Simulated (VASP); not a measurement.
# Tl3Pb2 in VASP: a series of runs

Aim: see how the results for Tl3Pb2 move with the level of theory and the settings. Levels: PBEsol, PBE+D3(BJ). Tasks: relaxation of the atoms.

All numbers are computed with VASP 6.6.1; they aren't measurements. Logs are shortened: lines on timing, memory, paths and dates and some standing lists are left out, and cuts for length are marked.

## Step 1: The undisturbed slab

The cell holds a slab with vacuum, 5 atoms: a = 3.486 Å, b = 3.486 Å, c = 26.626 Å, α = 90.00°, β = 90.00°, γ = 120.00°.

## Step 2: Relaxation of the atoms, PBEsol (the (0 0 1) slab of TlPb, cut from the database cell, not relaxed)

Contents of INCAR:

```
SYSTEM = Tl3Pb2
PREC = Accurate
ENCUT = 520
EDIFF = 1E-6
ISMEAR = 0
SIGMA = 0.05
LREAL = .FALSE.
LASPH = .TRUE.
NELM = 60
ALGO = Normal
ISIF = 2
LWAVE = .FALSE.
LCHARG = .FALSE.
LDIPOL = .TRUE.
IDIPOL = 3
DIPOL = 0.5 0.5 0.500
GGA = PS
IBRION = 2
NSW = 60
EDIFFG = -0.01
```

Contents of KPOINTS:

```
regular mesh
0
G
  9 9 1
  0 0 0
```

Contents of POSCAR:

```
Tl3Pb2
1.0
    3.4863518009      0.0000000000      0.0000000000
   -1.7431759004      3.0192692260      0.0000000000
    0.0000000000      0.0000000000     26.6264373032
Tl Pb
3 2
Selective dynamics
Direct
    0.3333333333      0.6666666667      0.2816749351  F F F
    0.0000000000      0.0000000000      0.5000000000  T T T
    0.6666666666      0.3333333333      0.7183250649  T T T
    0.6666666667      0.3333333333      0.3908374676  F F F
    0.3333333333      0.6666666667      0.6091625324  T T T
```

Potentials or basis: VASP PAW PBE potentials, release 64 (Tl_d, Pb_d).

Launch:

```sh
$ cat potpaw_PBE.64/Tl_d/POTCAR potpaw_PBE.64/Pb_d/POTCAR > POTCAR
$ mpirun -np 1 vasp_std > vasp.out
```

OUTCAR:

```text
SYSTEM = Tl3Pb2
   PREC = Accurate
   ENCUT = 520
   EDIFF = 1E-6
   ISMEAR = 0
   LREAL = .FALSE.
   LASPH = .TRUE.
   NELM = 60
   ISIF = 2
   GGA = PS
   IBRION = 2
   NSW = 60
   EDIFFG = -0.01

 ion  position               nearest neighbor table
   1  0.333  0.667  0.282-   4 3.54   4 3.54   4 3.54
   2  0.000  0.000  0.500-   4 3.54   5 3.54   5 3.54   4 3.54   4 3.54   5 3.54
   3  0.667  0.333  0.718-   5 3.54   5 3.54   5 3.54
   4  0.667  0.333  0.391-   2 3.54   2 3.54   2 3.54   1 3.54   1 3.54   1 3.54
   5  0.333  0.667  0.609-   2 3.54   2 3.54   2 3.54   3 3.54   3 3.54   3 3.54

  LATTYP: Found a hexagonal cell.
 ALAT       =     3.4863518009
 C/A-ratio  =     7.6373351927

  Lattice vectors:

 A1 = (   3.4863518009,   0.0000000000,   0.0000000000)
 A2 = (  -1.7431759004,   3.0192692260,   0.0000000000)
 A3 = (   0.0000000000,   0.0000000000,  26.6264373032)

Analysis of symmetry for initial positions (statically):
=====================================================================
 Subroutine PRICEL returns:
 Original cell was already a primitive cell.

 Routine SETGRP: Setting up the symmetry group for a
 hexagonal supercell.

 Subroutine GETGRP returns: Found 12 space group operations
 (whereof 12 operations were pure point group operations)
 out of a pool of 24 trial point group operations.

The static configuration has the point symmetry D_3d.

Analysis of symmetry for dynamics (positions and initial velocities):
=====================================================================
 Subroutine PRICEL returns:
 Original cell was already a primitive cell.

 Routine SETGRP: Setting up the symmetry group for a
 hexagonal supercell.

 Subroutine GETGRP returns: Found 12 space group operations
 (whereof 12 operations were pure point group operations)
 out of a pool of 24 trial point group operations.

The dynamic configuration has the point symmetry D_3d.

Analysis of constrained symmetry for selective dynamics:
=====================================================================
 Subroutine PRICEL returns:
 Original cell was already a primitive cell.

 Routine SETGRP: Setting up the symmetry group for a
 hexagonal supercell.

 Subroutine GETGRP returns: Found  6 space group operations
 (whereof  6 operations were pure point group operations)
 out of a pool of 24 trial point group operations.

The constrained configuration has the point symmetry C_3v.
[... 123 lines left out ...]
 conjugate gradient relaxation of ions
 non-spin polarized calculation
 Gauss-broadening in eV      SIGMA  =   0.05
  energy-cutoff  :      520.00
  volume of cell :      280.28
 maximum number of plane-waves:      7611
 NGX is ok and might be reduce to    28
   NGX = 13   NGY = 13   NGZ = 99

--------------------------------------- Ionic step        1  -------------------------------------------

 number of electron      66.9999998 magnetization

 Free energy of the ion-electron system (eV)
  ---------------------------------------------------
  ext. energy  EPLUGINS =         0.00000000
  ---------------------------------------------------
  free energy    TOTEN  =       -15.44350671 eV

  energy without entropy =      -15.43769108  energy(sigma->0) =      -15.44059890

------------------------ aborting loop because EDIFF is reached ----------------------------------------

  FORCE on cell =-STRESS in cart. coord.  units (eV):
  Direction    XX          YY          ZZ          XY          YZ          ZX
  --------------------------------------------------------------------------------------
  -------------------------------------------------------------------------------------
  Total       -2.0893905     -2.0893905     -1.8441172     -0.0000000     -0.0000000      0.0000000
  in kB      -11.9438433    -11.9438433    -10.5417565     -0.0000000     -0.0000000      0.0000000
  external PRESSURE =     -11.4764810 kB  Pullay stress =       0.0000000 kB
[... 98 lines left out ...]
  FREE ENERGIE OF THE ION-ELECTRON SYSTEM (eV)
  ---------------------------------------------------
  free  energy   TOTEN  =       -15.4469374715 eV

  energy  without entropy=      -15.4409402949  energy(sigma->0) =      -15.44393888

 vacuum level on the upper side and lower side of the slab       (xc-potential included)        -0.051        -0.113

 dipolmoment           0.000000      0.000000     -0.002708 electrons x Angstroem

[... ionic steps 4 to 13 ...]

--------------------------------------- Ionic step       14  -------------------------------------------

 number of electron      66.9999998 magnetization

------------------------ aborting loop because EDIFF is reached ----------------------------------------
[... 73 lines left out ...]
--------------------------------------- Ionic step       16  -------------------------------------------

 number of electron      66.9999998 magnetization

 dipolmoment           0.000000      0.000000      0.003012 electrons x Angstroem

 Free energy of the ion-electron system (eV)
  ---------------------------------------------------
  ext. energy  EPLUGINS =         0.00000000
  ---------------------------------------------------
  free energy    TOTEN  =       -15.47719049 eV

  energy without entropy =      -15.46933138  energy(sigma->0) =      -15.47326094

 E-fermi :   1.5503     XC(G=0):  -5.9534

 val. band max:        1.5400317384   @ k =   0.3333   0.1111   0.0000
 cond. band min:       1.5645759907   @ k =   0.2222   0.1111   0.0000
 fundamental gap:      0.0245442523
 Fermi energy:         1.5503420764

 k-point     1 :       0.0000    0.0000    0.0000
  band No.  band energies     occupation
      1     -15.2457      2.00000
      2     -15.2334      2.00000
      3     -15.2213      2.00000
      4     -15.2213      2.00000
      5     -15.2075      2.00000
      6     -15.2075      2.00000
[... 505 lines left out ...]
     39       2.5933      0.00000
     40       2.6823      0.00000

------------------------ aborting loop because EDIFF is reached ----------------------------------------

 vacuum level on the upper side and lower side of the slab       (xc-potential included)         0.020        -0.031

  FORCE on cell =-STRESS in cart. coord.  units (eV):
  Direction    XX          YY          ZZ          XY          YZ          ZX
  --------------------------------------------------------------------------------------
  -------------------------------------------------------------------------------------
  Total       -1.4356200     -1.4356200     -0.4673271     -0.0000000      0.0000000      0.0000000
  in kB       -8.2066136     -8.2066136     -2.6714400     -0.0000000      0.0000000      0.0000000
  external PRESSURE =      -6.3615557 kB  Pullay stress =       0.0000000 kB
[... 20 lines left out ...]
  FREE ENERGIE OF THE ION-ELECTRON SYSTEM (eV)
  ---------------------------------------------------
  free  energy   TOTEN  =       -15.4771904925 eV

  energy  without entropy=      -15.4693313846  energy(sigma->0) =      -15.47326094

 reached required accuracy - stopping structural energy minimisation

 vacuum level on the upper side and lower side of the slab         5.520         5.468
```

CONTCAR:

```text
Tl3Pb2
   1.00000000000000
     3.4863518009000001    0.0000000000000000    0.0000000000000000
    -1.7431759004000000    3.0192692260000000    0.0000000000000000
     0.0000000000000000    0.0000000000000000   26.6264373031999995
  Tl              Pb
     3     2
Selective dynamics
Direct
     0.3333333332999970    0.6666666667000030    0.2816749350999999   F   F   F
     0.0000000000000000    0.0000000000000000    0.4947340093702485   T   T   T
     0.6666666666000012    0.3333333332999970    0.7044047202914471   T   T   T
     0.6666666667000030    0.3333333332999970    0.3908374676000008   F   F   F
     0.3333333332999970    0.6666666667000030    0.5984514106699627   T   T   T

  0.00000000E+00  0.00000000E+00  0.00000000E+00
  0.00000000E+00  0.00000000E+00  0.00000000E+00
  0.00000000E+00  0.00000000E+00  0.00000000E+00
  0.00000000E+00  0.00000000E+00  0.00000000E+00
  0.00000000E+00  0.00000000E+00  0.00000000E+00
```

It took 23 min on 1 thread of Intel Xeon 6975P-C (Granite Rapids), shared host; peak memory 0.49 GiB.

What came out:

```
Free energy               : -15.4772 eV
Energy gained by relaxing : 6.7 meV/atom
Ionic steps               : 16
Band gap on the k mesh    : none (metal or under the smearing width)
```

The path:
```tsv
step	energy change (eV)	largest force (eV/Å)	pressure (GPa)
1	0.0000	0.1301	-1.15
2	-0.0009	0.1294	-1.14
3	-0.0034	0.1287	-1.11
4	-0.0078	0.1275	-1.07
5	-0.0136	0.1352	-0.96
6	-0.0113	0.2589	-0.73
7	-0.0150	0.1767	-0.88
8	-0.0171	0.1534	-0.87
9	-0.0220	0.1174	-0.82
10	-0.0242	0.1866	-0.71
11	-0.0247	0.1525	-0.75
12	-0.0279	0.1248	-0.73
13	-0.0334	0.1178	-0.66
14	-0.0336	0.1206	-0.64
15	-0.0337	0.1189	-0.64
16	-0.0337	0.1178	-0.64
```

Final structure:
```
CELL_PARAMETERS angstrom
3.48635 0.00000 0.00000
-1.74318 3.01927 0.00000
0.00000 0.00000 26.62644
ATOMIC_POSITIONS crystal
Tl 0.33333 0.66667 0.28167
Tl 0.00000 0.00000 0.49473
Tl 0.66667 0.33333 0.70440
Pb 0.66667 0.33333 0.39084
Pb 0.33333 0.66667 0.59845
```

Caveat: the PAW data sets were made with another functional, which shifts forces and pressure a little. Spin-orbit coupling is left out, which matters for the levels of Pb, Tl.

## Step 3: Relaxation of the atoms, PBE+D3(BJ) (the (0 0 1) slab of TlPb, cut from the database cell, not relaxed)

Contents of INCAR:

```
  ALGO = Normal
  DIPOL = 0.5 0.5 0.500
  EDIFF = 1E-7
  EDIFFG = -0.01
  ENCUT = 520
  GGA = PE
  IBRION = 2
  IDIPOL = 3
  ISIF = 2
  ISMEAR = 0
  IVDW = 12
  LASPH = T
  LCHARG = F
  LDIPOL = T
  LREAL = F
  LWAVE = F
  NELM = 100
  NSW = 40
  PREC = Accurate
  SIGMA = 0.05
```

Contents of KPOINTS:

```
k-points
0
Gamma
  9 9 1
```

POSCAR is that of step 2.

Potentials or basis: VASP PAW PBE potentials, release 64 (Tl_d, Pb_d).

Launch:

```sh
$ cat potpaw_PBE.64/Tl_d/POTCAR potpaw_PBE.64/Pb_d/POTCAR > POTCAR
$ mpirun -np 1 vasp_std > vasp.out
```

It took 19 min on 1 thread of Intel Xeon 6975P-C (Granite Rapids), shared host; peak memory 0.5 GiB.

Results (log left out):

```
Free energy                : -15.0161 eV
Energy gained by relaxing  : 2.2 meV/atom
Ionic steps                : 14
Band gap on the k mesh     : none (metal or under the smearing width)
Dispersion energy per atom : -0.298 eV
```

The path:
```
step  energy change (eV)  largest force (eV/Å)  pressure (GPa)
   1              0.0000                0.0749           -0.53
   2             -0.0003                0.0752           -0.53
   3             -0.0011                0.0755           -0.52
   4             -0.0023                0.0764           -0.51
   5             -0.0022                0.0985           -0.48
   6             -0.0026                0.0809           -0.50
   7             -0.0031                0.0785           -0.49
   8             -0.0044                0.0712           -0.47
   9             -0.0067                0.0564           -0.42
  10             -0.0098                0.0351           -0.33
  11             -0.0095                0.0648           -0.14
  12             -0.0108                0.0299           -0.25
  13             -0.0108                0.0297           -0.24
  14             -0.0109                0.0306           -0.25
```

Final structure:
```cif
data_structure
_symmetry_space_group_name_H-M 'P 1'
_symmetry_Int_Tables_number 1
_cell_length_a 3.4864
_cell_length_b 3.4864
_cell_length_c 26.6264
_cell_angle_alpha 90.000
_cell_angle_beta 90.000
_cell_angle_gamma 120.000
_cell_volume 280.28
loop_
_atom_site_label
_atom_site_type_symbol
_atom_site_fract_x
_atom_site_fract_y
_atom_site_fract_z
_atom_site_occupancy
Tl1 Tl 0.33333 0.66667 0.28167 1
Tl2 Tl 0.00000 0.00000 0.49668 1
Tl3 Tl 0.66667 0.33333 0.71051 1
Pb1 Pb 0.66667 0.33333 0.39084 1
Pb2 Pb 0.33333 0.66667 0.60231 1
```

Levels at points of the mesh, in eV from the Fermi level:
| k point | band 31 | band 32 | band 33 | band 34 | band 35 | band 36 |
| --- | --- | --- | --- | --- | --- | --- |
| (0.00, 0.00, 0.00) | -2.73 | -1.07 | 1.00 | 2.65 | 3.78 | 3.87 |
